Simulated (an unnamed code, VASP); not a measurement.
# Ba2CaMoO6 in two plane-wave programs

Wanted: the spread between two codes on one cell, functional and k mesh. The two relaxations start from unlike cells of this crystal (the structure described is the unnamed code's start), so only their ends are compared.

Program: the unnamed code. Level of theory: plane waves, with VASP 6.6.1 beside it; RPBE. Results are calculated unless marked as measured.

## (1) The starting structure

It takes space group Fm-3m (No. 225, cubic). The conventional cell has a = 8.380 Å, b = 8.380 Å, c = 8.380 Å, α = 90.00°, β = 90.00°, γ = 90.00°. Nearest to Ba lie 12 O at 2.97 Å. Nearest to Ca lie 6 O at 2.28 Å. Nearest to Mo lie 6 O at 1.91 Å. O has 1 Mo at 1.91 Å and 1 Ca at 2.28 Å and 4 Ba at 2.97 Å nearest. Farther neighbours and most contacts between anions are not listed.

## (2) VASP: relaxation of cell and atoms, RPBE

The relaxed volume is the usual yardstick between codes: in a stiff, nearly cubic crystal its relative difference is about their pressure difference at one cell divided by the bulk modulus.

Lines of VASP's logs that name or quote its potential files are left out.

The input, INCAR:

```
SYSTEM = Ba2CaMoO6
PREC = Accurate
ENCUT = 600
EDIFF = 1E-07
NELM = 120
ISMEAR = 0
SIGMA = 0.02
LREAL = .FALSE.
ALGO = Normal
GGA = RP
NBANDS = 50
LASPH = .TRUE.
LORBIT = 11
LWAVE = .FALSE.
LCHARG = .FALSE.
ISIF = 3
IBRION = 2
NSW = 80
EDIFFG = -0.005
GGA_COMPAT = .FALSE.
NELMIN = 4
EFERMI = MIDGAP
KPAR = 2
```

The input, POSCAR:

```
Ba2CaMoO6
1.0
    0.0000000000      4.2826204033      4.2826204033
    4.2826204033      0.0000000000      4.2826204033
    4.2826204033      4.2826204033      0.0000000000
Ba Ca Mo O
2 1 1 6
Direct
    0.2500000000      0.2500000000      0.2500000000
    0.7500001193      0.7500001193      0.7500001193
    0.0000000000      0.0000000000      0.0000000000
    0.5000000000      0.5000000000      0.5000000000
    0.7275087423      0.2724912577      0.2724912577
    0.2724912577      0.7275087423      0.2724912577
    0.2724911384      0.7275088616      0.7275088616
    0.7275088616      0.2724911384      0.7275088616
    0.2724912577      0.2724912577      0.7275087423
    0.7275088616      0.7275088616      0.2724911384
```

The input, KPOINTS:

```
Automatic mesh
0
Gamma
6 6 6
0 0 0
```

The projector-augmented-wave data sets are Ba_sv, Ca_sv, Mo_sv and O (PBE family, release 64).

The run is started by

```console
mpirun -np 2 vasp_std
```

Numbers of over 12 decimals in the logs are rounded to 6 here.

What it wrote:

```text
[banner, memory and clock lines left out]
running    2 mpi-ranks, on    1 nodes
 distrk:  each k-point on    1 cores,    2 groups
 distr:  one band on    1 cores,    1 groups

 POSCAR found type information on POSCAR BaCaMoO
 POSCAR found :  4 types and      10 ions
|                                                                             |
|               ----> ADVICE to this user running VASP <----                  |
|                                                                             |
|     You enforced a specific xc type in the INCAR file but a different       |
|     [... a line on the potential file left out ...]
|     I HOPE YOU KNOW WHAT YOU ARE DOING!                                     |
|                                                                             |

 LDA part: xc-table for (Slater+PW92), standard interpolation
 POSCAR, INCAR and KPOINTS ok, starting setup
 FFT: planning ... GRIDC
 FFT: planning ... GRID_SOFT
 FFT: planning ... GRID
 WAVECAR not read
 entering main loop
       N       E                     dE             d eps       ncg     rms          rms(c)
DAV:   1     0.778887539028E+03    0.77889E+03   -0.46586E+04  1616   0.174E+03
DAV:   2    -0.283922435488E+02   -0.80728E+03   -0.78184E+03  1986   0.413E+02
DAV:   3    -0.842156577839E+02   -0.55823E+02   -0.55440E+02  2020   0.114E+02
DAV:   4    -0.862745163806E+02   -0.20589E+01   -0.20551E+01  2536   0.187E+01
DAV:   5    -0.863195446674E+02   -0.45028E-01   -0.45000E-01  2078   0.271E+00    0.502E+01
DAV:   6    -0.710413970126E+02    0.15278E+02   -0.10851E+02  1726   0.464E+01    0.134E+01
DAV:   7    -0.697824701243E+02    0.12589E+01   -0.19681E+01  1790   0.210E+01    0.109E+01
DAV:   8    -0.694260360192E+02    0.35643E+00   -0.16489E+00  1912   0.625E+00    0.303E+00
DAV:   9    -0.694596609104E+02   -0.33625E-01   -0.32929E-01  2264   0.268E+00    0.170E+00
DAV:  10    -0.694632918547E+02   -0.36309E-02   -0.11904E-01  1900   0.188E+00    0.491E-01
DAV:  11    -0.694629974821E+02    0.29437E-03   -0.22338E-02  1904   0.767E-01    0.980E-02
DAV:  12    -0.694636329579E+02   -0.63548E-03   -0.17128E-03  2316   0.204E-01    0.505E-02
DAV:  13    -0.694638906851E+02   -0.25773E-03   -0.64649E-04  1904   0.145E-01    0.179E-02
DAV:  14    -0.694638993170E+02   -0.86320E-05   -0.67696E-05  2310   0.369E-02    0.117E-02
DAV:  15    -0.694639023903E+02   -0.30732E-05   -0.22008E-05  1912   0.252E-02    0.321E-03
DAV:  16    -0.694639026448E+02   -0.25456E-06   -0.33805E-06  2150   0.838E-03    0.185E-03
DAV:  17    -0.694639029023E+02   -0.25750E-06   -0.44708E-07  1736   0.302E-03    0.134E-03
DAV:  18    -0.694639030608E+02   -0.15851E-06   -0.14969E-07  1494   0.210E-03    0.273E-04
DAV:  19    -0.694639030579E+02    0.29586E-08   -0.40260E-08  1184   0.917E-04
   1 F= -.69463903E+02 E0= -.69463903E+02  d E =-.694639E+02
[...]
2 F= -.69463908E+02 E0= -.69463908E+02  d E =-.496097E-05
[...]
3 F= -.69463917E+02 E0= -.69463917E+02  d E =-.136210E-04
 curvature:  -0.28 expect dE=-0.212E-05 dE for cont linesearch -0.727E-09
 trial: gam= 0.14525 g(F)=  0.750E-05 g(S)=  0.233E-07 ort = 0.357E-06 (trialstep = 0.911E+00)
 search vector abs. value=  0.867E-05
 bond charge predicted
       N       E                     dE             d eps       ncg     rms          rms(c)
DAV:   1    -0.694639304666E+02   -0.13806E-04   -0.19246E-03  1616   0.218E-01    0.219E-02
DAV:   2    -0.694639194892E+02    0.10977E-04   -0.53225E-05  1968   0.403E-02    0.175E-02
DAV:   3    -0.694639185069E+02    0.98227E-06   -0.64960E-06  1870   0.112E-02    0.831E-03
DAV:   4    -0.694639183587E+02    0.14818E-06   -0.15075E-06  2072   0.690E-03    0.798E-03
DAV:   5    -0.694639188879E+02   -0.52916E-06   -0.62949E-07  2262   0.366E-03    0.139E-03
DAV:   6    -0.694639190809E+02   -0.19306E-06   -0.22837E-07  1564   0.215E-03    0.904E-04
DAV:   7    -0.694639192888E+02   -0.20783E-06   -0.21976E-08   956   0.851E-04    0.290E-04
DAV:   8    -0.694639193257E+02   -0.36960E-07   -0.51729E-09   880   0.375E-04
   4 F= -.69463919E+02 E0= -.69463919E+02  d E =-.264687E-05
 trial-energy change:   -0.000003  1 .order   -0.000003   -0.000007    0.000001
 step:   0.7987(harm=  0.7987)  dis= 0.00019  next Energy=   -69.463920 (dE=-0.303E-05)
 reached required accuracy - stopping structural energy minimisation
```

OUTCAR, selected parts (step 2):

```text
ion  position               nearest neighbor table
   1  0.250  0.250  0.250-   7 3.03   8 3.03   7 3.03  10 3.03   8 3.03  10 3.03   6 3.03   9 3.03
                             5 3.03   5 3.03   6 3.03   9 3.03   3 3.71   3 3.71   4 3.71   3 3.71
   2  0.750  0.750  0.750-   7 3.03   8 3.03  10 3.03   5 3.03   6 3.03   9 3.03   5 3.03   6 3.03
                             9 3.03   7 3.03   8 3.03  10 3.03   3 3.71   4 3.71   4 3.71   4 3.71
   3  0.000  0.000  0.000-   7 2.33   8 2.33  10 2.33   6 2.33   9 2.33   5 2.33   2 3.71   1 3.71
                             1 3.71   1 3.71   1 3.71   2 3.71   2 3.71   2 3.71
   4  0.500  0.500  0.500-   5 1.95   6 1.95   9 1.95   8 1.95   7 1.95  10 1.95   2 3.71   2 3.71
                             2 3.71   1 3.71   1 3.71   1 3.71   1 3.71   2 3.71
   5  0.728  0.272  0.272-   4 1.95   3 2.33   2 3.03   2 3.03   1 3.03   1 3.03
   6  0.272  0.728  0.272-   4 1.95   3 2.33   2 3.03   2 3.03   1 3.03   1 3.03
   7  0.272  0.728  0.728-   4 1.95   3 2.33   2 3.03   1 3.03   1 3.03   2 3.03
   8  0.728  0.272  0.728-   4 1.95   3 2.33   2 3.03   1 3.03   1 3.03   2 3.03
   9  0.272  0.272  0.728-   4 1.95   3 2.33   2 3.03   2 3.03   1 3.03   1 3.03
  10  0.728  0.728  0.272-   4 1.95   3 2.33   2 3.03   1 3.03   1 3.03   2 3.03

  LATTYP: Found a face centered cubic cell.
 ALAT       =     8.5652408066

 Subroutine GETGRP returns: Found 48 space group operations
 (whereof 48 operations were pure point group operations)

The static configuration has the point symmetry O_h .

 Found     16 irreducible k-points:

   k-points           NKPTS =     16   k-points in BZ     NKDIM =     16   number of bands    NBANDS=     50

   dimension x,y,z NGX =    48 NGY =   48 NGZ =   48
   dimension x,y,z NGXF=    96 NGYF=   96 NGZF=   96

   ENCUT  =  600.0 eV  44.10 Ry    6.64 a.u.  12.10 12.10 12.10*2*pi/ulx,y,z

   NELECT =      80.0000    total number of electrons

 k-points in reciprocal lattice and weights: Automatic mesh
   0.00000000  0.00000000  0.00000000       0.005
   0.16666667  0.00000000  0.00000000       0.037
   0.33333333  0.00000000  0.00000000       0.037
   0.50000000  0.00000000  0.00000000       0.019
   0.16666667  0.16666667  0.00000000       0.028
   0.33333333  0.16666667  0.00000000       0.111
   0.50000000  0.16666667  0.00000000       0.111
  -0.33333333  0.16666667  0.00000000       0.111
  -0.16666667  0.16666667  0.00000000       0.056
[...]
-0.33333333  0.33333333  0.16666667       0.111
  -0.33333333  0.50000000  0.16666667       0.056

 average (electrostatic) potential at core
       1 -35.3610       2 -35.3610       3 -43.9084       4 -79.9788       5 -70.7736
       6 -70.7736       7 -70.7736       8 -70.7736       9 -70.7736      10 -70.7736

 E-fermi :   3.7481

 k-point     1 :       0.0000    0.0000    0.0000
  band No.  band energies     occupation
    ...
     36       2.3287      2.00000
     37       2.3287      2.00000
     38       2.7129      2.00000
     39       2.7129      2.00000
     40       2.7129      2.00000
     41       5.1081      0.00000
     42       5.1081      0.00000
     43       5.1081      0.00000
     44       7.2772      0.00000
     45       7.2772      0.00000
    ...

 k-point     2 :       0.1667    0.0000    0.0000
  band No.  band energies     occupation
    ...
     36       2.2186      2.00000
     37       2.2186      2.00000
     38       2.6071      2.00000
     39       2.6071      2.00000
     40       2.6607      2.00000
     41       5.1570      0.00000
     42       5.2150      0.00000
     43       5.2150      0.00000
     44       7.5708      0.00000
     45       7.5708      0.00000
    ...

 k-point     3 :       0.3333    0.0000    0.0000
  band No.  band energies     occupation
    ...
     36       2.0265      2.00000
     37       2.0265      2.00000
     38       2.3859      2.00000
     39       2.3859      2.00000
     40       2.5366      2.00000
     41       5.2773      0.00000
     42       5.3859      0.00000
     43       5.3859      0.00000
     44       8.2867      0.00000
     45       8.2867      0.00000
    ...

  Total       -0.0006195     -0.0006195     -0.0006195      0.0000000      0.0000000      0.0000000
  in kB       -0.0063216     -0.0063216     -0.0063216      0.0000000      0.0000000      0.0000000
  external PRESSURE =      -0.0063216 kB  Pullay stress =       0.0000000 kB

  energy-cutoff  :      600.00
  volume of cell :      157.00
      direct lattice vectors                 reciprocal lattice vectors
     0.000000000  4.281770151  4.281770151    -0.116774134  0.116774134  0.116774134
     4.281770151 -0.000000000  4.281770151     0.116774134 -0.116774134  0.116774134
     4.281770151  4.281770151  0.000000000     0.116774134  0.116774134 -0.116774134

 POSITION                                       TOTAL-FORCE (eV/Angst)
 -----------------------------------------------------------------------------------
      2.14089      2.14089      2.14089         0.000000      0.000000      0.000000
      6.42266      6.42266      6.42266         0.000000     -0.000000     -0.000000
      4.28177     -0.00000      4.28177         0.000000     -0.000000      0.000000
      4.28177      4.28177      4.28177         0.000000     -0.000000      0.000000
      2.33328      4.28177      4.28177         0.000791     -0.000000      0.000000
      4.28177      2.33328      4.28177         0.000000      0.000791      0.000000
      6.23026      4.28177      4.28177        -0.000791     -0.000000      0.000000
      4.28177      6.23026      4.28177         0.000000     -0.000791      0.000000
      4.28177      4.28177      2.33328         0.000000      0.000000      0.000791
      4.28177      4.28177      6.23026         0.000000     -0.000000     -0.000791
 -----------------------------------------------------------------------------------
    total drift:                               -0.001255     -0.001255     -0.001255

  FREE ENERGIE OF THE ION-ELECTRON SYSTEM (eV)
  ---------------------------------------------------
  free  energy   TOTEN  =       -69.4639193257 eV

  energy  without entropy=      -69.4639193257  energy(sigma->0) =      -69.46391933

 reached required accuracy - stopping structural energy minimisation

 total charge
# of ion       s       p       d       tot
------------------------------------------
    1        1.998   5.642   0.218   7.858
    2        1.998   5.642   0.218   7.858
    3        2.037   5.889   0.290   8.216
    4        2.393   6.380   3.453  12.227
    5        1.567   3.450   0.000   5.017
    6        1.567   3.450   0.000   5.017
    7        1.567   3.450   0.000   5.017
    8        1.567   3.450   0.000   5.017
    9        1.567   3.450   0.000   5.017
   10        1.567   3.450   0.000   5.017
--------------------------------------------------
tot         17.829  44.252   4.178  66.259

[... 3 further parts left out ...]
```

CONTCAR:

```
Ba2CaMoO6
   1.00000000000000
     0.0000000000000000    4.2817701509109423    4.2817701509109423
     4.2817701509109423   -0.0000000000000000    4.2817701509109423
     4.2817701509109423    4.2817701509109423    0.0000000000000000
  Ba              Ca              Mo              O
     2     1     1     6
Direct
     0.2500000000000000    0.2500000000000000    0.2500000000000000
     0.7500001192999974    0.7500001192999974    0.7500001192999974
     0.0000000000000000    1.0000000000000000    0.0000000000000000
     0.5000000000000000    0.5000000000000000    0.5000000000000000
     0.7275329925614695    0.2724670074385306    0.2724670074385306
     0.2724670074385306    0.7275329925614695    0.2724670074385306
     0.2724668881385331    0.7275331118614670    0.7275331118614670
     0.7275331118614670    0.2724668881385331    0.7275331118614670
     0.2724670074385306    0.2724670074385306    0.7275329925614695
     0.7275331118614670    0.7275331118614670    0.2724668881385331
```

(Continued in part 2 of 2.)

[Lines on the potential files, build, host, timing and source positions are cut from VASP's logs without a mark.]

[Logs are printed without paths, hosts, clocks, repeated set-up lines and the standing remarks that a program may print on its own settings, such as how far it seeks lower states.]

[Hosts, paths, dates, database ids (printed as entryN), source tags and the programs' standing remarks are cut or masked in the printed files.]

[VASP runs that did not converge can be left out without a line of their own.]
